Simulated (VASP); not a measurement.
# YSb (Immm) in VASP: notebook

Runs on YSb. Level: r2SCAN. Tasks: single point.

Everything below comes from runs of VASP 6.6.1. Logs are shortened: lines on timing, memory, paths and dates and some standing lists are left out, and cuts for length are marked.

### 1 The cell of the first run

The structure is orthorhombic, space group Immm (No. 71). Conventional cell: a = 4.279 Å, b = 4.475 Å, c = 6.190 Å, α = 90.00°, β = 90.00°, γ = 90.00°. Within 4.1 Å of Y (site symmetry mmm) lie 6 Sb at 3.10 Å. Within 4.1 Å of Sb (site symmetry mmm) lie 6 Y at 3.10 Å.

### 2 Single point, r2SCAN (strain +0.0450 x Voigt [0, 0, 0, 0, 1, 0])

POSCAR reads:

```
YSb
1.0
    0.0696375000      3.0950000000      3.0950000000
    3.1646375000      0.0000000000      3.1646375000
    3.0950000000      3.0950000000      0.0696375000
Y Sb
1 1
Direct
    0.5000000000      0.5000000000      0.5000000000
    0.0000000000      0.0000000000      0.0000000000
```

INCAR.step1 reads:

```
SYSTEM = YSb
PREC = Accurate ; ENCUT = 520
ISMEAR = 0 ; SIGMA = 0.15
LREAL = .False. ; LASPH = .True.
NELM = 80 ; NBANDS = 15
GGA = PE ; ALGO = Normal
EDIFF = 1E-4 ; LWAVE = .True.
LCHARG = .False.
```

INCAR.step2 reads:

```
SYSTEM = YSb
PREC = Accurate ; ENCUT = 520
EDIFF = 1E-6 ; ISMEAR = 0
SIGMA = 0.15 ; LREAL = .False.
LASPH = .True. ; NELM = 80
ALGO = Normal ; ISIF = 2
LWAVE = .False. ; LCHARG = .True.
METAGGA = R2SCAN ; LMIXTAU = .True.
LELF = .True. ; LVHAR = .True.
NBANDS = 15 ; ISTART = 1
```

KPOINTS reads:

```
Automatic mesh
0
Gamma
  14 14 14
  0 0 0
```

Potentials or basis: VASP PAW PBE potentials, release 64 (Y_sv, Sb).

On the command line:

```console
$ cat potpaw_PBE.64/Y_sv/POTCAR potpaw_PBE.64/Sb/POTCAR > POTCAR
$ cp INCAR.step1 INCAR
$ mpirun -np 1 vasp_std > vasp.out
$ cp INCAR.step2 INCAR
$ mpirun -np 1 vasp_std > vasp.out
```

OUTCAR:

```text
SYSTEM = YSb
   PREC = Accurate
   ENCUT = 520
   EDIFF = 1E-6
   ISMEAR = 0
   LREAL = .False.
   LASPH = .True.
   NELM = 80
   ISIF = 2
   METAGGA = R2SCAN
   ISTART = 1

 ion  position               nearest neighbor table
   1  0.500  0.500  0.500-   2 3.10   2 3.10   2 3.10   2 3.10   2 3.10   2 3.10
   2  0.000  0.000  0.000-   1 3.10   1 3.10   1 3.10   1 3.10   1 3.10   1 3.10

  LATTYP: Found a body centered orthorhombic cell.
 ALAT       =     4.2785086786
 B/A-ratio  =     1.0460358056
 C/A-ratio  =     1.4467657927

  Lattice vectors:

 A1 = (   0.0696375000,  -3.0950000000,   3.0950000000)
 A2 = (  -0.0696375000,  -3.0950000000,  -3.0950000000)
 A3 = (   3.0950000000,   3.0950000000,   0.0696375000)

Analysis of symmetry for initial positions (statically):
=====================================================================
 Subroutine PRICEL returns:
 Original cell was already a primitive cell.

 Routine SETGRP: Setting up the symmetry group for a
 body centered orthorhombic supercell.

 Subroutine GETGRP returns: Found  8 space group operations
 (whereof  8 operations were pure point group operations)
 out of a pool of  8 trial point group operations.

The static configuration has the point symmetry D_2h.

Analysis of symmetry for dynamics (positions and initial velocities):
=====================================================================
 Subroutine PRICEL returns:
 Original cell was already a primitive cell.

 Routine SETGRP: Setting up the symmetry group for a
 body centered orthorhombic supercell.

 Subroutine GETGRP returns: Found  8 space group operations
 (whereof  8 operations were pure point group operations)
 out of a pool of  8 trial point group operations.

The dynamic configuration has the point symmetry D_2h.

 Subroutine INISYM returns: Found  8 space group operations
 (whereof  8 operations are pure point group operations),
 and found     1 'primitive' translations

----------------------------------------------------------------------------------------

                                     Primitive cell

  volume of cell :      59.2641

  direct lattice vectors                    reciprocal lattice vectors
     0.069637500  3.095000000  3.095000000    -0.165269451  0.161550889  0.165269451
     3.164637500  0.000000000  3.164637500     0.157995979 -0.161550889  0.157995979
     3.095000000  3.095000000  0.069637500     0.165269451  0.161550889 -0.165269451

  length of vectors
     4.377544903  4.475473272  4.377544903     0.284124396  0.275724769  0.284124396

  position of ions in fractional coordinates (direct lattice)
     0.500000000  0.500000000  0.500000000
     0.000000000  0.000000000  0.000000000

  ion indices of the primitive-cell ions
   primitive index   ion index
                 1           1
                 2           2

----------------------------------------------------------------------------------------

 KPOINTS: Automatic mesh

Automatic generation of k-mesh.
 Grid dimensions read from file:
 generate k-points for:   14   14   14

 Generating k-lattice:

  Cartesian coordinates                     Fractional coordinates (reciprocal lattice)
    -0.011804961  0.011539349  0.011804961     0.071428571  0.000000000  0.000000000
     0.011285427 -0.011539349  0.011285427    -0.000000000  0.071428571 -0.000000000
     0.011804961  0.011539349 -0.011804961     0.000000000  0.000000000  0.071428571

  Length of vectors
     0.020294600  0.019694626  0.020294600

  Shift w.r.t. Gamma in fractional coordinates (k-lattice)
     0.000000000  0.000000000  0.000000000

 Subroutine IBZKPT returns following result:
 ===========================================

 Found    428 irreducible k-points:

 Following reciprocal coordinates:
            Coordinates               Weight
  0.000000  0.000000  0.000000      1.000000
  0.071429  0.000000 -0.000000      4.000000
  0.142857  0.000000  0.000000      4.000000
  0.214286  0.000000  0.000000      4.000000
  0.285714  0.000000  0.000000      4.000000
  0.357143  0.000000 -0.000000      4.000000
[... 16 lines left out ...]
  0.000000  0.142857 -0.000000      4.000000
  0.071429  0.142857  0.000000      8.000000
 [... further k-points ...]
   k-points           NKPTS =    428   k-points in BZ     NKDIM =    428   number of bands    NBANDS=     15
   number of dos      NEDOS =    301   number of ions     NIONS =      2
   total plane-waves  NPLWV =  46656
   dimension x,y,z NGX =    36 NGY =   36 NGZ =   36
   dimension x,y,z NGXF=    72 NGYF=   72 NGZF=   72
   ions per type =               1   1
   NGX,Y,Z   is equivalent  to a cutoff of  13.67, 13.37, 13.67 a.u.
   NGXF,Y,Z  is equivalent  to a cutoff of  27.34, 26.75, 27.34 a.u.
 SYSTEM =  YSb
   PREC   = accura    normal or accurate (medium, high low for compatibility)
   ISTART =      1    job   : 0-new  1-cont  2-samecut
   ICHARG =      0    charge: 1-file 2-atom 10-const
   ISPIN  =      1    spin polarized calculation?
   LNONCOLLINEAR =      F non collinear calculations
   LSORBIT =      F    spin-orbit coupling
   LASPH  =      T    aspherical Exc in radial PAW
   ENCUT  =  520.0 eV  38.22 Ry    6.18 a.u.   8.14  8.32  8.14*2*pi/ulx,y,z
   NELM   =     80;   NELMIN=  2; NELMDL=  0     # of ELM steps
   EDIFF  = 0.1E-05   stopping-criterion for ELM
   LREAL  =      F    real-space projection
   EDIFFG = 0.1E-04   stopping-criterion for IOM
   NSW    =      0    number of steps for IOM
   IBRION =     -1    ionic relax: 0-MD 1-quasi-New 2-CG
   NFREE  =      0    steps in history (QN), initial steepest desc. (CG)
   ISIF   =      2    stress and relaxation
   ISYM   =      2    0-nonsym 1-usesym 2-fastsym
   POTIM  = 0.5000    time-step for ionic-motion
   TEBEG  =    0.0;   TEEND  =   0.0 temperature during run
   PSTRESS=    0.0 pullay stress
   NELECT =      16.0000    total number of electrons
   NUPDOWN=      -1.0000    fix difference up-down
   EMIN   =  10.00;   EMAX   =-10.00  energy-range for DOS
   EFERMI =   0.00;   METHOD = LEGACY
   ISMEAR =     0;   SIGMA  =   0.15  broadening in eV -4-tet -1-fermi 0-gaus
   EFERMI_NEDOS =   21; number of points for ismear=-14 and -15
   IALGO  =     38    algorithm
   IMIX   =      4    mixing-type and parameters
     AMIX     =   0.40;   BMIX     =  1.00
     AMIX_MAG =   1.60;   BMIX_MAG =  1.00
  volume/ion in A,a.u.               =      29.63       199.97
  Fermi-wavevector in a.u.,A,eV,Ry     =   1.058077  1.999477 15.232103  1.119528
  Thomas-Fermi vector in A             =   2.193374
   LORBIT       =      0    0 simple, 1 ext, 2 COOP (PROOUT), +10 PAW based schemes
   METAGGA = R2SCAN    functional components
   LHFCALC =     F    Hartree Fock is set to
   AEXX    =    0.0000 exact exchange contribution
   IVDW    =     0    specifies the selected vdW correction
   LEPSILON=     F    determine dielectric tensor
   LRPA    =     F    only Hartree local field effects (RPA)
 non-spin polarized calculation
 Gauss-broadening in eV      SIGMA  =   0.15
  energy-cutoff  :      520.00
  volume of cell :       59.26
 maximum number of plane-waves:      1616
 NGX is ok and might be reduce to    36
   NGX = 17   NGY = 17   NGZ = 17

 number of electron      16.0000000 magnetization

 Free energy of the ion-electron system (eV)
  ---------------------------------------------------
  ext. energy  EPLUGINS =         0.00000000
  ---------------------------------------------------
  free energy    TOTEN  =       -48.78072820 eV

  energy without entropy =      -48.77814404  energy(sigma->0) =      -48.77943612

 E-fermi :   5.2274     XC(G=0): -10.1513

 val. band max:        5.2242611794   @ k =   0.0714   0.0000   0.0714
 cond. band min:       5.2560874928   @ k =   0.5000   0.0000   0.4286
 fundamental gap:      0.0318263134
 Fermi energy:         5.2274198074

 k-point     1 :       0.0000    0.0000    0.0000
  band No.  band energies     occupation
      1     -39.3399      2.00000
      2     -18.6365      2.00000
      3     -18.6360      2.00000
      4     -18.6342      2.00000
      5      -5.1556      2.00000
      6       5.5965      0.00050
      7       5.7616      0.00000
      8       5.9639      0.00000
      9       6.2873      0.00000
     10       6.4208      0.00000
     11       6.6203      0.00000
     12       6.9632      0.00000
     13       6.9657      0.00000
     14       9.8414      0.00000
     15      12.2902      0.00000

 k-point     2 :       0.0714    0.0000   -0.0000
  band No.  band energies     occupation
      1     -39.3397      2.00000
      2     -18.6404      2.00000
      3     -18.6366      2.00000
      4     -18.6357      2.00000
      5      -5.0978      2.00000
      6       5.2051      1.16662
      7       5.2817      0.60866
      8       5.4361      0.04908
      9       6.4107      0.00000
     10       6.5458      0.00000
     11       6.8310      0.00000
     12       7.3842      0.00000
     13       7.4403      0.00000
     14      10.1998      0.00000
     15      12.4683      0.00000

 k-point     3 :       0.1429    0.0000    0.0000
  band No.  band energies     occupation
      1     -39.3388      2.00000
      2     -18.6559      2.00000
      3     -18.6371      2.00000
      4     -18.6368      2.00000
      5      -4.9292      2.00000
      6       4.3207      2.00000
      7       4.5990      2.00000
      8       4.7954      1.99995
      9       6.6174      0.00000
     10       6.7436      0.00000
     11       7.0168      0.00000
     12       8.2261      0.00000
     13       8.3053      0.00000
     14      11.0134      0.00000
     15      12.8852      0.00000
[... 343 lines left out ...]
 k-point    23 :       0.0000    0.1429   -0.0000
  band No.  band energies     occupation
      1     -39.3390      2.00000
      2     -18.6557      2.00000
      3     -18.6363      2.00000
      4     -18.6351      2.00000
      5      -4.9426      2.00000
      6       4.0792      2.00000
      7       4.7178      2.00000
      8       4.9379      1.99366
      9       6.7001      0.00000
     10       6.8981      0.00000
     11       6.9896      0.00000
     12       8.1854      0.00000
     13       8.2811      0.00000
     14      10.8959      0.00000
     15      12.7828      0.00000

 k-point    24 :       0.0714    0.1429    0.0000
  band No.  band energies     occupation
      1     -39.3391      2.00000
      2     -18.6505      2.00000
      3     -18.6388      2.00000
      4     -18.6367      2.00000
      5      -4.9614      2.00000
      6       4.1243      2.00000
      7       4.8796      1.99896
      8       5.0492      1.90701
      9       6.4475      0.00000
     10       6.9828      0.00000
     11       7.2381      0.00000
     12       7.6107      0.00000
     13       8.2732      0.00000
     14      10.9920      0.00000
     15      12.7913      0.00000

 [... further k-points ...]

------------------------ aborting loop because EDIFF is reached ----------------------------------------

  FORCE on cell =-STRESS in cart. coord.  units (eV):
  Direction    XX          YY          ZZ          XY          YZ          ZX
  --------------------------------------------------------------------------------------
  -------------------------------------------------------------------------------------
  Total        0.2533494      0.2410282      0.2533494      0.0000000      0.0000000     -0.4707827
  in kB        6.8491769      6.5160800      6.8491769      0.0000000      0.0000000    -12.7273814
  external PRESSURE =       6.7381446 kB  Pullay stress =       0.0000000 kB

 VOLUME and BASIS-vectors are now :
 -----------------------------------------------------------------------------
  energy-cutoff  :      520.00
  volume of cell :       59.26
      direct lattice vectors                 reciprocal lattice vectors
     0.069637500  3.095000000  3.095000000    -0.165269451  0.161550889  0.165269451
     3.164637500  0.000000000  3.164637500     0.157995979 -0.161550889  0.157995979
     3.095000000  3.095000000  0.069637500     0.165269451  0.161550889 -0.165269451

 POSITION                                       TOTAL-FORCE (eV/Angst)
 -----------------------------------------------------------------------------------
      3.16464      3.09500      3.16464        -0.000000     -0.000000      0.000000
      0.00000      0.00000      0.00000         0.000000      0.000000     -0.000000
 -----------------------------------------------------------------------------------
    total drift:                                0.000000      0.000000      0.000000

  FREE ENERGIE OF THE ION-ELECTRON SYSTEM (eV)
  ---------------------------------------------------
  free  energy   TOTEN  =       -48.7807282004 eV

  energy  without entropy=      -48.7781440361  energy(sigma->0) =      -48.77943612
```

It took 39 min on 1 thread of Intel Xeon 8259CL, shared host; peak memory 0.59 GiB.

What came out:

```
Free energy            : -48.7807 eV
Pressure               : 0.7 GPa
Band gap on the k mesh : zero (bands 8 and 9 overlap by 1.09 eV)
```

Stress tensor (GPa, compression positive):
```
 0.68  0.00 -1.27
 0.00  0.65  0.00
-1.27  0.00  0.68
```

Caveat: the cell differs from its parent crystal (strain +0.0450 x Voigt [0, 0, 0, 0, 1, 0]); the PAW data sets were made with another functional, which shifts forces and pressure a little; spin-orbit coupling is left out, which moves the levels of the heavy elements.

### 3 Single point, r2SCAN (strain -0.0300 x Voigt [0, 0, 0, 0, 1, 0])

POSCAR reads:

```
YSb
1.0
   -0.0464250000      3.0950000000      3.0950000000
    3.0485750000      0.0000000000      3.0485750000
    3.0950000000      3.0950000000     -0.0464250000
Y Sb
1 1
Direct
    0.5000000000      0.5000000000      0.5000000000
    0.0000000000      0.0000000000      0.0000000000
```

INCAR.step1 reads:

```
  ALGO = Normal
  EDIFF = 1E-4
  ENCUT = 520
  GGA = PE
  ISMEAR = 0
  LASPH = T
  LCHARG = F
  LREAL = F
  LWAVE = T
  NBANDS = 15
  NELM = 80
  PREC = Accurate
  SIGMA = 0.15
```

INCAR.step2 reads:

```
  ALGO = Normal
  EDIFF = 1E-6
  ENCUT = 520
  ISIF = 2
  ISMEAR = 0
  ISTART = 1
  LASPH = T
  LCHARG = F
  LMIXTAU = T
  LREAL = F
  LWAVE = F
  METAGGA = R2SCAN
  NBANDS = 15
  NELM = 80
  PREC = Accurate
  SIGMA = 0.15
```

KPOINTS reads:

```
k-points
0
Gamma
  14 14 14
```

Potentials or basis: VASP PAW PBE potentials, release 64 (Y_sv, Sb).

On the command line:

```console
$ cat potpaw_PBE.64/Y_sv/POTCAR potpaw_PBE.64/Sb/POTCAR > POTCAR
$ cp INCAR.step1 INCAR
$ mpirun -np 1 vasp_std > vasp.out
$ cp INCAR.step2 INCAR
$ mpirun -np 1 vasp_std > vasp.out
```

Run time: 30 min. Hardware: 1 thread of Intel Xeon 8259CL, shared host; peak memory 0.58 GiB.

It converged, with:

```yaml
Free_energy: -48.7867 eV
Pressure: 0.7 GPa
Band_gap_on_the_k_mesh: zero (bands 8 and 9 overlap by 1.02 eV)
```

Stress tensor (GPa, compression positive):
```
0.68 0.00 0.85
0.00 0.67 0.00
0.85 0.00 0.68
```

Levels at points of the mesh, in eV from the Fermi level:
| k point | band 4 | band 5 | band 6 | band 7 | band 8 | band 9 | band 10 | band 11 | band 12 | band 13 |
| --- | --- | --- | --- | --- | --- | --- | --- | --- | --- | --- |
| (0.00, 0.00, 0.00) | -23.86 | -10.38 | 0.43 | 0.54 | 0.67 | 1.12 | 1.21 | 1.34 | 1.73 | 1.73 |
| (0.50, 0.00, 0.00) | -23.86 | -8.89 | -4.47 | -2.02 | -1.88 | 2.99 | 3.16 | 3.43 | 3.72 | 6.26 |
| (0.00, 0.50, 0.00) | -23.86 | -8.82 | -4.43 | -2.15 | -2.02 | 3.09 | 3.18 | 3.51 | 3.57 | 6.11 |
| (0.50, 0.50, 0.00) | -23.89 | -9.16 | -3.20 | -0.99 | -0.99 | -0.35 | 2.58 | 3.18 | 3.82 | 3.86 |
| (0.50, 0.00, 0.50) | -23.89 | -9.16 | -3.20 | -1.15 | -0.83 | -0.35 | 2.59 | 3.21 | 3.82 | 3.83 |

Caveat: the cell differs from its parent crystal (strain -0.0300 x Voigt [0, 0, 0, 0, 1, 0]); the PAW data sets were made with another functional, which shifts forces and pressure a little; spin-orbit coupling is left out, which moves the levels of the heavy elements.

The gap in the log of VASP goes by the Fermi energy; the results here count the filled bands.